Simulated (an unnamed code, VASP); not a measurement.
# HfO2: VASP beside the unnamed code, part 2 of 2

Aim: how closely do two programs agree when they are given the same cell, functional and k mesh? The cell is taken from a series of runs on this material, whose earlier steps may have relaxed, scaled, displaced or heated it; both programs get it as it stands.

VASP 6.6.1 and the unnamed code.

So far: The structure; VASP: zone-centre phonons, PBEsol.

**2. VASP: zone-centre phonons, PBEsol (continued)**

Level of this step: PBEsol; plane waves and PAW (O, Hf_pv) (VASP).

Numbers of over 12 decimals in the logs are rounded to 6 here.

From OUTCAR (step 2):

```text
ion  position               nearest neighbor table
   1  0.250  0.250  0.250-   3 2.20   3 2.20   3 2.20   3 2.20
   2  0.750  0.750  0.750-   3 2.20   3 2.20   3 2.20   3 2.20
   3  0.000  0.000  0.000-   2 2.20   1 2.20   2 2.20   1 2.20   2 2.20   2 2.20   1 2.20   1 2.20

  LATTYP: Found a body centered tetragonal cell.
 ALAT       =     3.6026765200
 C/A-ratio  =     1.3951159875

 Subroutine GETGRP returns: Found 16 space group operations
 (whereof 16 operations were pure point group operations)

The static configuration has the point symmetry D_4h.

 Found     59 irreducible k-points:

   k-points           NKPTS =     59   k-points in BZ     NKDIM =     59   number of bands    NBANDS=     17

   dimension x,y,z NGX =    30 NGY =   30 NGZ =   30
   dimension x,y,z NGXF=    60 NGYF=   60 NGZF=   60

   ENCUT  =  600.0 eV  44.10 Ry    6.64 a.u.   7.15  7.15  7.20*2*pi/ulx,y,z

   NELECT =      22.0000    total number of electrons

 k-points in reciprocal lattice and weights: Automatic mesh
   0.00000000  0.00000000  0.00000000       0.002
   0.12500000  0.00000000  0.00000000       0.016
   0.25000000  0.00000000  0.00000000       0.016
   0.37500000  0.00000000  0.00000000       0.016
   0.50000000  0.00000000  0.00000000       0.008
   0.12500000  0.12500000  0.00000000       0.004
   0.25000000  0.12500000  0.00000000       0.016
   0.37500000  0.12500000  0.00000000       0.016
   0.50000000  0.12500000  0.00000000       0.016
[...]
-0.37500000  0.12500000  0.50000000       0.008
  -0.25000000  0.25000000  0.50000000       0.004

 average (electrostatic) potential at core
       1 -69.5968       2 -69.5968       3 -37.1444

  Total       -2.0663508     -2.0663508     -0.7765569      0.0000000     -0.0000000      0.0000000
  in kB     -101.4982408   -101.4982408    -38.1441331      0.0000000     -0.0000000      0.0000000
  external PRESSURE =     -80.3802049 kB  Pullay stress =       0.0000000 kB

  energy-cutoff  :      600.00
  volume of cell :       32.62
      direct lattice vectors                 reciprocal lattice vectors
     0.000000000  2.547476998  2.513075805    -0.196272626  0.196272626  0.198959378
     2.547476998  0.000000000  2.513075805     0.196272626 -0.196272626  0.198959378
     2.547476998  2.547476998  0.000000000     0.196272626  0.196272626 -0.198959378

 POSITION                                       TOTAL-FORCE (eV/Angst)
 -----------------------------------------------------------------------------------
      1.27374      1.27374      1.25654        -0.000000     -0.000000      0.000000
      3.82122      3.82122      3.76961        -0.000000      0.000000     -0.000000
      0.00000      0.00000      0.00000         0.000000     -0.000000     -0.000000
 -----------------------------------------------------------------------------------
    total drift:                                0.000000     -0.000000      0.000000

 MACROSCOPIC STATIC DIELECTRIC TENSOR (including local field effects in DFT)
 ------------------------------------------------------
           5.368228     0.000000     0.000000
           0.000000     5.368228     0.000000
           0.000000    -0.000000     5.273466
 ------------------------------------------------------

 PIEZOELECTRIC TENSOR (including local field effects)  for field in x, y, z        (C/m^2)
          XX          YY          ZZ          XY          YZ          ZX
  --------------------------------------------------------------------------------
  x     0.00000     0.00000     0.00000     0.00000     0.00000     0.00000
  y     0.00000     0.00000     0.00000     0.00000     0.00000     0.00000
  z     0.00000     0.00000     0.00000     0.00000     0.00000     0.00000

 BORN EFFECTIVE CHARGES (including local field effects) (in |e|, cummulative output)
 ---------------------------------------------------------------------------------
 ion    1
    1    -2.77508     0.00000     0.00000
    2     0.00000    -2.77508     0.00000
    3     0.00000     0.00000    -2.72789
 ion    2
    1    -2.77508     0.00000     0.00000
    2     0.00000    -2.77508     0.00000
    3     0.00000     0.00000    -2.72789
 ion    3
    1     5.55016     0.00000     0.00000
    2     0.00000     5.55016     0.00000
    3     0.00000     0.00000     5.45579

 Eigenvectors and eigenvalues of the dynamical matrix
 ----------------------------------------------------

   1 f  =   17.335482 THz   108.922045 2PiTHz  578.249432 cm-1    71.693760 meV
             X         Y         Z           dx          dy          dz
      1.273738  1.273738  1.256538     0.000000   -0.000000    0.707107
      3.821215  3.821215  3.769614    -0.000000   -0.000000   -0.707107
      0.000000  0.000000  0.000000    -0.000000   -0.000000   -0.000000

   2 f  =   16.616925 THz   104.407222 2PiTHz  554.280970 cm-1    68.722051 meV
             X         Y         Z           dx          dy          dz
      1.273738  1.273738  1.256538     0.707107    0.000000   -0.000000
      3.821215  3.821215  3.769614    -0.707107   -0.000000    0.000000
      0.000000  0.000000  0.000000     0.000000    0.000000    0.000000

   3 f  =   16.616925 THz   104.407222 2PiTHz  554.280970 cm-1    68.722051 meV
             X         Y         Z           dx          dy          dz
      1.273738  1.273738  1.256538    -0.000000    0.707107   -0.000000
      3.821215  3.821215  3.769614     0.000000   -0.707107    0.000000
      0.000000  0.000000  0.000000    -0.000000   -0.000000   -0.000000

   4 f  =    6.482709 THz    40.732062 2PiTHz  216.239897 cm-1    26.810318 meV
             X         Y         Z           dx          dy          dz
      1.273738  1.273738  1.256538    -0.000000    0.000000   -0.651146
      3.821215  3.821215  3.769614    -0.000000    0.000000   -0.651146
      0.000000  0.000000  0.000000    -0.000000   -0.000000    0.389896

   5 f  =    6.361551 THz    39.970803 2PiTHz  212.198494 cm-1    26.309248 meV
             X         Y         Z           dx          dy          dz
      1.273738  1.273738  1.256538     0.060811   -0.648253   -0.000000
      3.821215  3.821215  3.769614     0.060811   -0.648253   -0.000000
      0.000000  0.000000  0.000000    -0.036430    0.388346    0.000000

   6 f  =    6.361551 THz    39.970803 2PiTHz  212.198494 cm-1    26.309248 meV
             X         Y         Z           dx          dy          dz
      1.273738  1.273738  1.256538     0.648253    0.060811    0.000000
      3.821215  3.821215  3.769614     0.648253    0.060811    0.000000
      0.000000  0.000000  0.000000    -0.388346   -0.036430   -0.000000

   7 f/i=    0.000065 THz     0.000409 2PiTHz    0.002174 cm-1     0.000270 meV
             X         Y         Z           dx          dy          dz
      1.273738  1.273738  1.256538     0.000000    0.000000    0.275698
      3.821215  3.821215  3.769614     0.000000    0.000000    0.275698
      0.000000  0.000000  0.000000     0.000000    0.000000    0.920859

   8 f/i=    0.001005 THz     0.006315 2PiTHz    0.033524 cm-1     0.004156 meV
             X         Y         Z           dx          dy          dz
      1.273738  1.273738  1.256538     0.055742    0.270116   -0.000000
      3.821215  3.821215  3.769614     0.055742    0.270116   -0.000000
      0.000000  0.000000  0.000000     0.186097    0.901792   -0.000000

   9 f/i=    0.001005 THz     0.006315 2PiTHz    0.033524 cm-1     0.004156 meV
             X         Y         Z           dx          dy          dz
      1.273738  1.273738  1.256538    -0.270116    0.055742   -0.000000
      3.821215  3.821215  3.769614    -0.270116    0.055742   -0.000000
      0.000000  0.000000  0.000000    -0.901792    0.186097   -0.000000

 MACROSCOPIC STATIC DIELECTRIC TENSOR IONIC CONTRIBUTION
 ------------------------------------------------------
          38.016041    -0.000000     0.000000
          -0.000000    38.016041    -0.000000
           0.000000    -0.000000    35.391006
 ------------------------------------------------------

 ELASTIC MODULI CONTR FROM IONIC RELAXATION (kBar)
 Direction    XX          YY          ZZ          XY          YZ          ZX
 --------------------------------------------------------------------------------
 XX           0.0000      0.0000      0.0000      0.0000      0.0000      0.0000
 YY           0.0000      0.0000      0.0000      0.0000      0.0000      0.0000
 ZZ           0.0000      0.0000      0.0000      0.0000      0.0000      0.0000
 XY           0.0000      0.0000      0.0000   -214.3914      0.0000      0.0000
 YZ           0.0000      0.0000      0.0000      0.0000   -217.5857      0.0000
 ZX           0.0000      0.0000      0.0000      0.0000      0.0000   -207.1467
 --------------------------------------------------------------------------------

 PIEZOELECTRIC TENSOR IONIC CONTR  for field in x, y, z        (C/m^2)
          XX          YY          ZZ          XY          YZ          ZX
  --------------------------------------------------------------------------------
  x     0.00000     0.00000     0.00000     0.00000    -0.00000    -0.00000
  y     0.00000     0.00000     0.00000    -0.00000     0.00000     0.00000
  z     0.00000     0.00000     0.00000     0.00000    -0.00000    -0.00000
```

Energies printed during the response cycles are not total energies of the cell.

**3. The unnamed code: zone-centre phonons, PBEsol**

The unnamed code runs on its PAW soft_1 files.

The same cell, functional and mesh now go to the unnamed code, which takes its cutoff from its data sets.

input.yaml

```yaml
crystal:
  lattice:
    - [0.0, 2.5474769977, 2.5130758054]
    - [2.5474769977, 0.0, 2.5130758054]
    - [2.5474769977, 2.5474769977, 0.0]
  atoms:
    - { symbol: O, position: [0.25, 0.25, 0.25] }
    - { symbol: O, position: [0.75, 0.75, 0.75] }
    - { symbol: Hf, position: [0.0, 0.0, 0.0] }
kpoints:
  mp_grid: { grid: [8, 8, 8] }
hamiltonian:
  xc: pbesol
  pseudopotentials: { kind: paw, paw: { folder: soft_1 }, xc_functional: pbe }
scf:
  occupations: { method: fixed }
output:
  eigenvalues: true
phonons:
  method: dfpt
  dielectric: true
  rigid_motions: translations
```

Started as:

```bash
dft run input.yaml --threads 4 --pin off --max-ram 10240MiB --backend cpu --events-out ev --progress --plain --runs-dir out
```

Log:

```text
Engine: dft, x86_64-unknown-linux-gnu
Pseudopotentials: kind: paw
Pseudopotential: O, paw, valence charge 6, recommended cutoff 420 eV (normal), soft_1/O.paw
Pseudopotential: Hf, paw, valence charge 26, recommended cutoff 420 eV (normal), soft_1/Hf.paw
Functional definition: PBEsol
  exchange = pbesol_x
  correlation = pbesol_c
Crystal: 3 atoms, lattice volume = 32.618 Å³
Basis set: ecut = 420 eV, 629 PW (Γ), exchange–correlation on 60×60×60 points (8 copies of the dense FFT grid, shifted against one another)
Bands: 23, of which v1, the nominal top of the filled ones, is band 19 counted from 1 (18 counted from 0)
Symmetry: 16 space group operations
k-points: 260 of 512 (irreducible under 1 space group operation, time reversal used)
Non-local potential: O, projectors of the file, l = 0: 2, l = 1: 2, l = 2: 1
Non-local potential: Hf, projectors of the file, l = 0: 3, l = 1: 2, l = 2: 2, l = 3: 3
PAW form: soft (Blöchl's): semilocal exchange-correlation on the pseudo side does not see the compensation charge
PAW frozen core: O, regenerated for the run's functional, and the local potential with it (the file was generated under x = pbe(κ = 0.804, μ = 0.219515), c = pbe(β = 0.066725))
PAW frozen core: Hf, regenerated for the run's functional, and the local potential with it (the file was generated under x = pbe(κ = 0.804, μ = 0.219515), c = pbe(β = 0.066725))
PAW one-centre angular grid: O, 110 points (default); XC on 64 Gauss nodes
PAW one-centre angular grid: Hf, 590 points (default); XC on 64 Gauss nodes
Initial density: superposition of atomic densities (chi_scale 0.1, normalization cell, long waves kept (reshape's long-wave potential 0.00 eV rms))
Initial wavefunctions: pseudopotential atomic-orbital guess
Functional: x = pbesol(κ = 0.804, μ = 0.123457), c = pbesol(β = 0.046)
SCF iter   1: F=—  HF=-16726.418593 eV  |F-HF|=—  |Δ(HF+E_count)|=         —  Δρ=9.04e-2  dr2=1.94e0  ethr=3.10e-3  ⟨swp⟩=4.1  Hψ=19616  notcnv=0  defer=510
preconditioner: auto → none  [insulator: Δε(μ)=2.811 eV  Ē_g=19.190 eV  n_scr=14 (ndim 8)  ℏωp=39.0 eV  f_vac=0.002  ε∞_Penn≈5.1]
SCF iter   2: F=—  HF=-16725.938524 eV  |F-HF|=—  |Δ(HF+E_count)|=   4.80e-1  Δρ=3.89e-2  dr2=4.43e-1  ethr=3.10e-3  ⟨swp⟩=2.1  Hψ=14061  notcnv=0  defer=449
SCF iter   3: F=—  HF=-16725.848137 eV  |F-HF|=—  |Δ(HF+E_count)|=   9.04e-2  Δρ=2.62e-2  dr2=1.14e-1  ethr=1.17e-3  ⟨swp⟩=2.0  Hψ=10391  notcnv=0  defer=520
SCF iter   4: F=—  HF=-16725.835528 eV  |F-HF|=—  |Δ(HF+E_count)|=   1.26e-2  Δρ=8.35e-3  dr2=9.89e-3  ethr=3.01e-4  ⟨swp⟩=2.2  Hψ=8689  notcnv=0  defer=520
SCF iter   5: F=—  HF=-16725.837871 eV  |F-HF|=—  |Δ(HF+E_count)|=   2.34e-3  Δρ=3.13e-3  dr2=1.20e-3  ethr=2.60e-5  ⟨swp⟩=2.0  Hψ=11728  notcnv=0  defer=520
SCF iter   6: F=—  HF=-16725.838009 eV  |F-HF|=—  |Δ(HF+E_count)|=   1.38e-4  Δρ=4.00e-4  dr2=1.90e-5  ethr=3.15e-6  ⟨swp⟩=2.0  Hψ=9896  notcnv=0  defer=520
SCF iter   7: F=—  HF=-16725.838017 eV  |F-HF|=—  |Δ(HF+E_count)|=   7.63e-6  Δρ=2.53e-5  dr2=1.58e-7  ethr=4.99e-8  ⟨swp⟩=2.7  Hψ=11305  notcnv=0  defer=4
SCF iter   8: F=—  HF=-16725.838016 eV  |F-HF|=—  |Δ(HF+E_count)|=   8.41e-7  Δρ=3.37e-6  dr2=2.34e-9  ethr=4.17e-10  ⟨swp⟩=2.2  Hψ=10957  notcnv=0  defer=4
SCF iter   9: F=-16725.838016 eV  HF=-16725.838016 eV  |F-HF|=1.82e-11  |Δ(HF+E_count)|=   1.74e-9  Δρ=2.41e-7  dr2=7.11e-12  ethr=1.00e-12  ⟨swp⟩=7.8  Hψ=46254  notcnv=0
SCF 1 converged in 9 iterations: F = -16725.838016 eV  dr2 = 7.11e-12
  greatest PAW one-centre occupation: 0.999 electrons in one spin orbital (limit 2), on the Hf atom at site 2 (counted from 0), in its partial waves of l = 3
NSCF: frozen V_eff on 3 k-points
DFPT response loops at Γ: preconditioner auto → none (the input reference at scf.mixing.eps_inf says where Resta's filter doesn't serve); β = 0.50; Broyden in place of MSR1
SCF converged after 9 iterations
Free energy (F): -16725.838016 eV
Harris-Foulkes:  -16725.838016 eV  (|F-HF|=1.82e-11)
Internal energy: -16725.838016 eV  (E = F + TS)
E sigma→0 (E₀):  -16725.838016 eV
Fermi energy:    14.752296 eV
--- Per-component energies (eV) ---
  E_band       = 0.820371
  E_kinetic    = 741.092641
  E_local      = -6983.283673  (includes V_loc(G=0)·N_el)
  E_nonlocal   = 176.111794
  E_hartree    = 3326.882221
  E_xc         = -405.603847
  E_vxc        = -435.710508  (∫ρ·V_xc dr)
  E_paw        = -7892.227992  (= ΣΔE_a)
  E_vpaw       = -151.156182  (= ΣTr[D̂ρ^β])
  E_aug_tail   = 0.001782  (compensation charges beyond the density's cutoff)
  E_ewald      = -5690.132574
  E_core_change = 1.321632  (= ΣΔE_core)
  E_smearing   = -0.000000  (= −TS)
  E_closure    = 0.000000  (closes the sum)
  Σ components = -16725.838016   (vs F -16725.838016, Δ=0.00e0)
--- Band table (eV; the first three rows and the last of 260) ---
  k-point 0: bands = [... 15 lower, 9.2151, 13.9688, 13.9688, 14.1512, 18.3558, 18.4907, 20.2483, 25.0473]
  k-point 1: bands = [... 15 lower, 9.6464, 13.5338, 13.6791, 13.8168, 18.6632, 18.7774, 20.8624, 24.3341]
  k-point 2: bands = [... 15 lower, 10.6454, 12.6221, 13.1620, 13.2536, 19.1352, 19.1857, 21.5224, 23.7743]
  k-point 259: bands = [... 15 lower, 11.5118, 11.8889, 12.7859, 12.8056, 19.1370, 19.1946, 21.5884, 23.4381]
--- Phonons (Γ-DFPT): 4 representative perturbations + reference, on 260 of 512 k-points (Σ response iterations 18) ---
  k mesh reduced under 1 symmetry operation, with k and −k counted as one. Each operation leaves every solved perturbation unchanged. A smaller set is not considered because the run solves the response to a homogeneous field
  ASR residual: 7.195e-5 → 0.000e0 eV/Å²; symmetrization residual: 5.605e-7 eV/Å²
  ASR residual per site (eV/Å²): 3.68e-5 3.68e-5 7.20e-5
  Γ frequencies (cm⁻¹): 0.00 0.00 0.00 217.93 217.93 221.39 558.16 558.16 581.50
  ε∞ (high-frequency dielectric tensor):
        5.421718     0.000000     0.000000
        0.000000     5.421718     0.000000
        0.000000     0.000000     5.325494
  ε⁰ (static dielectric tensor: ions relaxed, cell fixed):
       41.998304    -0.000000     0.000000
       -0.000000    41.998304     0.000000
        0.000000     0.000000    39.546380
  ε⁰ − ε∞ (ionic part):
       36.576585    -0.000000     0.000000
       -0.000000    36.576585     0.000000
        0.000000     0.000000    34.220886
  softest optical mode at Γ: 217.93 cm⁻¹; the repairs (sum rule, projections) moved no ω² at Γ by more than (0.84 cm⁻¹)²
  Born effective charges Z* (e; rows j = field, columns β = displacement):
    site 0:
        -2.79485    0.00000    0.00000
         0.00000   -2.79485   -0.00000
         0.00000    0.00000   -2.74633
    site 1:
        -2.79485    0.00000    0.00000
         0.00000   -2.79485   -0.00000
        -0.00000   -0.00000   -2.74633
    site 2:
         5.58969    0.00000    0.00000
         0.00000    5.58969    0.00000
         0.00000    0.00000    5.49265
  Z* charge neutrality: 1.237e-5 e pre-enforcement
  k-mesh period / interband length: 28.6 Å / 1.38 Å = 20.82 at k = (0.0000, 0.0000, 0.0000), direct gap 4.205 eV — 14 or more, which is no proof of convergence
  optical modes at Γ without the LO–TO term, one row a degenerate level:
      ω (cm⁻¹)  modes    IR ((D/Å)²/amu)
        217.93      2            53.1325
        221.39      1            25.6518
        558.16      2             0.0000
        581.50      1             0.0000
  optical modes at Γ + LO–TO along q̂ = [1.0000, 0.0000, 0.0000]:
      ω (cm⁻¹)  modes    IR ((D/Å)²/amu)
        217.93      1            26.5662
        221.39      1            25.6518
[...]
optical modes at Γ + LO–TO along q̂ = [0.0000, 1.0000, 0.0000]:
      ω (cm⁻¹)  modes    IR ((D/Å)²/amu)
[...]
221.39      1            25.6518
        558.16      2             0.0000
        581.50      1             0.0000
        606.54      1            26.5662
  optical modes at Γ + LO–TO along q̂ = [0.0000, 0.0000, 1.0000]:
      ω (cm⁻¹)  modes    IR ((D/Å)²/amu)
        217.93      2            53.1325
        558.16      2             0.0000
        581.50      1             0.0000
        603.31      1            25.6518
```

It took 28 s on 4 threads of Intel Xeon Platinum 8559C (Emerald Rapids), shared host; peak memory 1.1 GiB.

Reading the cycles: dr2 is the Hartree energy of the density residual (eV), the measure of convergence; HF is the Harris–Foulkes estimate of the energy, which meets the free energy F at convergence.

**4. Differences**

Known differences besides the potentials themselves: fixed occupations in the unnamed code, narrow Gaussian smearing in VASP; the data sets hold 38 valence electrons in the unnamed code (on its PAW soft_1 files) and 22 in VASP; the cutoff is 420 eV in the unnamed code and 600 eV in VASP; the unnamed code makes its cores anew for this functional, VASP keeps those of its PBE data sets. Total energies have different zeros and are not compared.

The two programs side by side:

```
                                     quantity  unnamed  VASP  difference
                                        ε∞ xx    5.42   5.37     +1.00 %
                                        ε∞ yy    5.42   5.37     +1.00 %
                                        ε∞ zz    5.33   5.27     +0.99 %
 Born charge of O1 (mean of the diagonal) (e)   -2.78  -2.76       -0.02
Born charge of Hf3 (mean of the diagonal) (e)    5.56   5.52       +0.04
                   optical mode 1 to 2 (cm⁻¹)   217.9  212.2     +2.70 %
                        optical mode 3 (cm⁻¹)   221.4  216.2     +2.38 %
                   optical mode 4 to 5 (cm⁻¹)   558.2  554.3     +0.70 %
                        optical mode 6 (cm⁻¹)   581.5  578.2     +0.56 %
```

Modes are paired by rising frequency, not by their patterns, so a pair may set unlike modes beside each other; they are those without the splitting of longitudinal modes.

**5. Outcome**

- r.m.s. difference of the optical zone-centre modes, each program's sorted by frequency (zone-centre phonons, PBEsol): 4.7 cm⁻¹
- difference in optical mode 1 to 2 (zone-centre phonons, PBEsol): +2.7 %

In words: The r.m.s. difference of the optical zone-centre modes, each program's sorted by frequency is 4.7 cm⁻¹ (zone-centre phonons, PBEsol). The data sets hold unlike numbers of valence electrons (38 in the unnamed code and 22 in VASP), so part of the differences may come from the potentials. Among the rows given in per cent, the largest difference of the zone-centre phonons, PBEsol pair is in optical mode 1 to 2, +2.7 %. Such differences can come from data sets, numerical settings and the points named under the comparisons, not from the functional's error against experiment.

[Lines on the potential files, build, host, timing and source positions are cut from VASP's logs without a mark.]

[Logs are printed without paths, hosts, clocks, repeated set-up lines and the standing remarks that a program may print on its own settings, such as how far it seeks lower states.]

[Hosts, paths, dates, database ids (printed as entryN), source tags and the programs' standing remarks are cut or masked in the printed files.]

[VASP runs that did not converge can be left out without a line of their own.]
